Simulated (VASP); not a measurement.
# Sb2Au (Fm-3m) in VASP: notebook, part 2 of 2

VASP 6.6.1. Earlier steps stand in the parts before.

## Step 3: Single point, r2SCAN

This run uses another cell than the first one, of 26.11 Å³/atom.

Contents of POSCAR:

```
Sb2Au
1.0
    0.0000000000      3.3958661900      3.3958661900
    3.3958661900      0.0000000000      3.3958661900
    3.3958661900      3.3958661900      0.0000000000
Sb Au
2 1
Direct
    0.2500000000      0.2500000000      0.2500000000
    0.7500000000      0.7500000000      0.7500000000
    0.0000000000      0.0000000000      0.0000000000
```

Contents of INCAR.step1:

```
ALGO = Normal
EDIFF = 1E-4
ENCUT = 520
GGA = PE
ISMEAR = -1
LASPH = True
LCHARG = False
LREAL = False
LWAVE = True
NBANDS = 18
NELM = 100
PREC = Accurate
SIGMA = 0.1
```

Contents of INCAR.step2:

```
ALGO = Normal
EDIFF = 1E-7
ENCUT = 520
ISIF = 2
ISMEAR = -1
ISTART = 1
LASPH = True
LCHARG = False
LMIXTAU = True
LREAL = False
LWAVE = False
METAGGA = R2SCAN
NBANDS = 18
NELM = 100
PREC = Accurate
SIGMA = 0.1
```

Contents of KPOINTS:

```
k-points
0
Gamma
  9 9 9
```

Potentials or basis: VASP PAW PBE potentials, release 64 (Sb, Au).

Launch:

```sh
> cat potpaw_PBE.64/Sb/POTCAR potpaw_PBE.64/Au/POTCAR > POTCAR
> cp INCAR.step1 INCAR
> mpirun -np 1 vasp_std > vasp.out
> cp INCAR.step2 INCAR
> mpirun -np 1 vasp_std > vasp.out
```

OUTCAR:

```text
EDIFF = 1E-7
   ENCUT = 520
   ISIF = 2
   ISMEAR = -1
   ISTART = 1
   LASPH = True
   LREAL = False
   METAGGA = R2SCAN
   NELM = 100
   PREC = Accurate

 ion  position               nearest neighbor table
   1  0.250  0.250  0.250-   3 2.94   3 2.94   3 2.94   3 2.94   2 3.40   2 3.40   2 3.40   2 3.40
                             2 3.40   2 3.40
   2  0.750  0.750  0.750-   3 2.94   3 2.94   3 2.94   3 2.94   1 3.40   1 3.40   1 3.40   1 3.40
                             1 3.40   1 3.40
   3  0.000  0.000  0.000-   1 2.94   2 2.94   2 2.94   2 2.94   2 2.94   1 2.94   1 2.94   1 2.94

  LATTYP: Found a face centered cubic cell.
 ALAT       =     6.7917323800

  Lattice vectors:

 A1 = (   0.0000000000,   3.3958661900,   3.3958661900)
 A2 = (   3.3958661900,   0.0000000000,   3.3958661900)
 A3 = (   3.3958661900,   3.3958661900,   0.0000000000)

Analysis of symmetry for initial positions (statically):
=====================================================================
 Subroutine PRICEL returns:
 Original cell was already a primitive cell.

 Routine SETGRP: Setting up the symmetry group for a
 face centered cubic supercell.

[... 168 lines left out ...]

 val. band max:        7.8196794159   @ k =   0.1111   0.1111   0.0000
 cond. band min:       7.8730848791   @ k =   0.3333   0.1111   0.0000
 fundamental gap:      0.0534054633
 Fermi energy:         7.8428599150

 k-point     1 :       0.0000    0.0000    0.0000
  band No.  band energies     occupation
      1      -5.1754      2.00000
      2       0.8463      2.00000
      3       1.3344      2.00000
      4       1.3344      2.00000
      5       1.3344      2.00000
      6       2.5957      2.00000
[... 481 lines left out ...]
      5       2.2095      2.00000
      6       2.7055      2.00000
[... 10 lines left out ...]
     17      16.2634      0.00000
     18      16.2634      0.00000

 [... further k-points ...]

------------------------ aborting loop because EDIFF is reached ----------------------------------------

  FORCE on cell =-STRESS in cart. coord.  units (eV):
  Direction    XX          YY          ZZ          XY          YZ          ZX
  --------------------------------------------------------------------------------------
  -------------------------------------------------------------------------------------
  Total        0.7513596      0.7513596      0.7513596     -0.0000000      0.0000000      0.0000000
  in kB       15.3701002     15.3701002     15.3701002     -0.0000000      0.0000000      0.0000000
  external PRESSURE =      15.3701002 kB  Pullay stress =       0.0000000 kB

 VOLUME and BASIS-vectors are now :
 -----------------------------------------------------------------------------
  energy-cutoff  :      520.00
  volume of cell :       78.32
      direct lattice vectors                 reciprocal lattice vectors
     0.000000000  3.395866190  3.395866190    -0.147237839  0.147237839  0.147237839
     3.395866190  0.000000000  3.395866190     0.147237839 -0.147237839  0.147237839
     3.395866190  3.395866190  0.000000000     0.147237839  0.147237839 -0.147237839

 POSITION                                       TOTAL-FORCE (eV/Angst)
 -----------------------------------------------------------------------------------
      1.69793      1.69793      1.69793         0.000000      0.000000      0.000000
      5.09380      5.09380      5.09380        -0.000000     -0.000000     -0.000000
      0.00000      0.00000      0.00000         0.000000     -0.000000     -0.000000
 -----------------------------------------------------------------------------------
    total drift:                               -0.000000      0.000000      0.000000

  FREE ENERGIE OF THE ION-ELECTRON SYSTEM (eV)
  ---------------------------------------------------
  free  energy   TOTEN  =      -101.5585252507 eV

  energy  without entropy=     -101.5178423817  energy(sigma->0) =     -101.53818382
```

OUTCAR.step1:

```text
EDIFF = 1E-4
   ENCUT = 520
   GGA = PE
   ISMEAR = -1
   LASPH = True
   LREAL = False
[... 728 lines left out ...]
      1.69793      1.69793      1.69793         0.000000      0.000000      0.000000
      5.09380      5.09380      5.09380        -0.000000     -0.000000     -0.000000
      0.00000      0.00000      0.00000         0.000000      0.000000      0.000000
 -----------------------------------------------------------------------------------
    total drift:                               -0.000000      0.000000      0.000000

  FREE ENERGIE OF THE ION-ELECTRON SYSTEM (eV)
  ---------------------------------------------------
  free  energy   TOTEN  =       -11.3327844283 eV

  energy  without entropy=      -11.2931338371  energy(sigma->0) =      -11.31295913
```

OSZICAR.step1:

```text
N       E                     dE             d eps       ncg     rms          rms(c)
DAV:   1     0.105200067130E+03    0.10520E+03   -0.81306E+03  1260   0.953E+02
DAV:   2    -0.749739679192E+01   -0.11270E+03   -0.10791E+03  1498   0.189E+02
DAV:   3    -0.118955441165E+02   -0.43981E+01   -0.43437E+01  1462   0.391E+01
DAV:   4    -0.119350265854E+02   -0.39482E-01   -0.39452E-01  1448   0.410E+00
DAV:   5    -0.119355488683E+02   -0.52228E-03   -0.52226E-03  1498   0.491E-01    0.731E+00
DAV:   6    -0.113968435882E+02    0.53871E+00   -0.32961E+00  1350   0.162E+01    0.630E+00
DAV:   7    -0.113459602286E+02    0.50883E-01   -0.21808E-01  1312   0.431E+00    0.343E+00
DAV:   8    -0.113349530769E+02    0.11007E-01   -0.43162E-02  1364   0.134E+00    0.311E-01
DAV:   9    -0.113326873639E+02    0.22657E-02   -0.95710E-03  1326   0.948E-01    0.165E-01
DAV:  10    -0.113327844283E+02   -0.97064E-04   -0.64359E-04  1412   0.147E-01
   1 F= -.11332784E+02 E0= -.11312959E+02  d E =-.396506E-01
```

Run time: 1.8 min. Hardware: 1 thread of Intel Xeon 6975P-C (Granite Rapids), shared host; peak memory 0.24 GiB.

What came out:

```yaml
Free_energy: -101.5585 eV
Pressure: 1.5 GPa
Band_gap_on_the_k_mesh: zero (an odd number of electrons rules out a gap without spin polarisation)
```

Caveat: the PAW data sets were made with another functional, which shifts forces and pressure a little; spin-orbit coupling is left out, which moves the levels of the heavy elements.

## Step 4: Single point, r2SCAN

This run uses another cell than the first one, of 26.64 Å³/atom.

Contents of POSCAR:

```
Sb2Au
1.0
    0.0000000000      3.4188119300      3.4188119300
    3.4188119300      0.0000000000      3.4188119300
    3.4188119300      3.4188119300      0.0000000000
Sb Au
2 1
Direct
    0.2500000000      0.2500000000      0.2500000000
    0.7500000000      0.7500000000      0.7500000000
    0.0000000000      0.0000000000      0.0000000000
```

Contents of INCAR.step1:

```
SYSTEM = Sb2Au
PREC = Accurate
ENCUT = 520
ISMEAR = -1
SIGMA = 0.1
LREAL = .False.
LASPH = .True.
NELM = 60
NBANDS = 18
GGA = PE
ALGO = Normal
EDIFF = 1E-4
LWAVE = .True.
LCHARG = .False.
```

Contents of INCAR.step2:

```
SYSTEM = Sb2Au
PREC = Accurate
ENCUT = 520
EDIFF = 1E-7
ISMEAR = -1
SIGMA = 0.1
LREAL = .False.
LASPH = .True.
NELM = 60
ALGO = Normal
ISIF = 2
LWAVE = .False.
LCHARG = .False.
METAGGA = R2SCAN
LMIXTAU = .True.
NBANDS = 18
ISTART = 1
```

Contents of KPOINTS:

```
regular mesh
0
Gamma
  9 9 9
  0 0 0
```

Launch:

```sh
> cat potpaw_PBE.64/Sb/POTCAR potpaw_PBE.64/Au/POTCAR > POTCAR
> cp INCAR.step1 INCAR
> mpirun -np 1 vasp_std > vasp.out
> cp INCAR.step2 INCAR
> mpirun -np 1 vasp_std > vasp.out
```

It took 83 s on 1 thread of Intel Xeon 6975P-C (Granite Rapids), shared host; peak memory 0.23 GiB.

It converged, with:

* Free energy: -101.5656 eV
* Pressure: -0.1 GPa
* Band gap on the k mesh: zero (an odd number of electrons rules out a gap without spin polarisation)

Levels at points of the mesh, in eV from the Fermi level:
```
           k point  band 6  band 7  band 8  band 9  band 10  band 11  band 12  band 13  band 14  band 15
(0.00, 0.00, 0.00)   -5.12   -5.12   -0.29   -0.29    -0.29     0.66     0.66     0.66     1.50     3.05
```

Caveat: the PAW data sets were made with another functional, which shifts forces and pressure a little; spin-orbit coupling is left out, which moves the levels of the heavy elements.

## Step 5: Single point, r2SCAN

This run uses another cell than the first one, of 27.17 Å³/atom.

Contents of POSCAR:

```
Sb2Au
1.0
    0.0000000000      3.4414537300      3.4414537300
    3.4414537300      0.0000000000      3.4414537300
    3.4414537300      3.4414537300      0.0000000000
Sb Au
2 1
Direct
    0.2500000000      0.2500000000      0.2500000000
    0.7500000000      0.7500000000      0.7500000000
    0.0000000000      0.0000000000      0.0000000000
```

Contents of INCAR.step1:

```
PREC = Accurate
ENCUT = 520
ISMEAR = -1
SIGMA = 0.1
LREAL = False
LASPH = True
NELM = 60
NBANDS = 18
GGA = PE
ALGO = Normal
EDIFF = 1E-4
LWAVE = True
LCHARG = False
```

Contents of INCAR.step2:

```
PREC = Accurate
ENCUT = 520
EDIFF = 1E-6
ISMEAR = -1
SIGMA = 0.1
LREAL = False
LASPH = True
NELM = 60
ALGO = Normal
ISIF = 2
LWAVE = False
LCHARG = True
METAGGA = R2SCAN
LMIXTAU = True
LELF = True
LVHAR = True
NBANDS = 18
ISTART = 1
```

Contents of KPOINTS:

```
Automatic mesh
0
Gamma
  9 9 9
```

Launch:

```sh
> cat potpaw_PBE.64/Sb/POTCAR potpaw_PBE.64/Au/POTCAR > POTCAR
> cp INCAR.step1 INCAR
> mpirun -np 1 vasp_std > vasp.out
> cp INCAR.step2 INCAR
> mpirun -np 1 vasp_std > vasp.out
```

Run time: 1.8 min. Hardware: 1 thread of Intel Xeon 6975P-C (Granite Rapids), shared host; peak memory 0.24 GiB.

The run converged. Its results:

| Item | Value |
| --- | --- |
| Free energy | -101.5571 eV |
| Pressure | -1.6 GPa |
| Band gap on the k mesh | zero (an odd number of electrons rules out a gap without spin polarisation) |

Levels at points of the mesh, in eV from the Fermi level:
| k point | band 7 | band 8 | band 9 | band 10 | band 11 | band 12 | band 13 | band 14 |
| --- | --- | --- | --- | --- | --- | --- | --- | --- |
| (0.00, 0.00, 0.00) | -5.01 | -0.28 | -0.28 | -0.28 | 0.68 | 0.68 | 0.68 | 1.41 |

Caveat: the PAW data sets were made with another functional, which shifts forces and pressure a little; spin-orbit coupling is left out, which moves the levels of the heavy elements.

## Step 6: The runs side by side

```csv
cell,gap on the mesh (eV),pressure (GPa)
"a = 4.770 Å, angles 60.0°, 3 atoms",none,3.4
"a = 4.802 Å, angles 60.0°, 3 atoms",none,1.5
"a = 4.835 Å, angles 60.0°, 3 atoms",none,-0.1
"a = 4.867 Å, angles 60.0°, 3 atoms",none,-1.6
```

Alike in all rows: task single point; level r2SCAN; potentials or basis VASP PAW PBE potentials, release 64 (Sb, Au); no spin polarisation; k mesh 9 × 9 × 9; cutoff (eV) 520; smearing fermi-dirac 0.1 eV.

Caveats: the PAW data sets were made with another functional, which shifts forces and pressure a little; spin-orbit coupling is left out, which moves the levels of the heavy elements; the cell stands under pressure (at least some runs).

Absolute energies hang on the potentials; compare differences alone.

The gap in the log of VASP goes by the Fermi energy; the results here count the filled bands.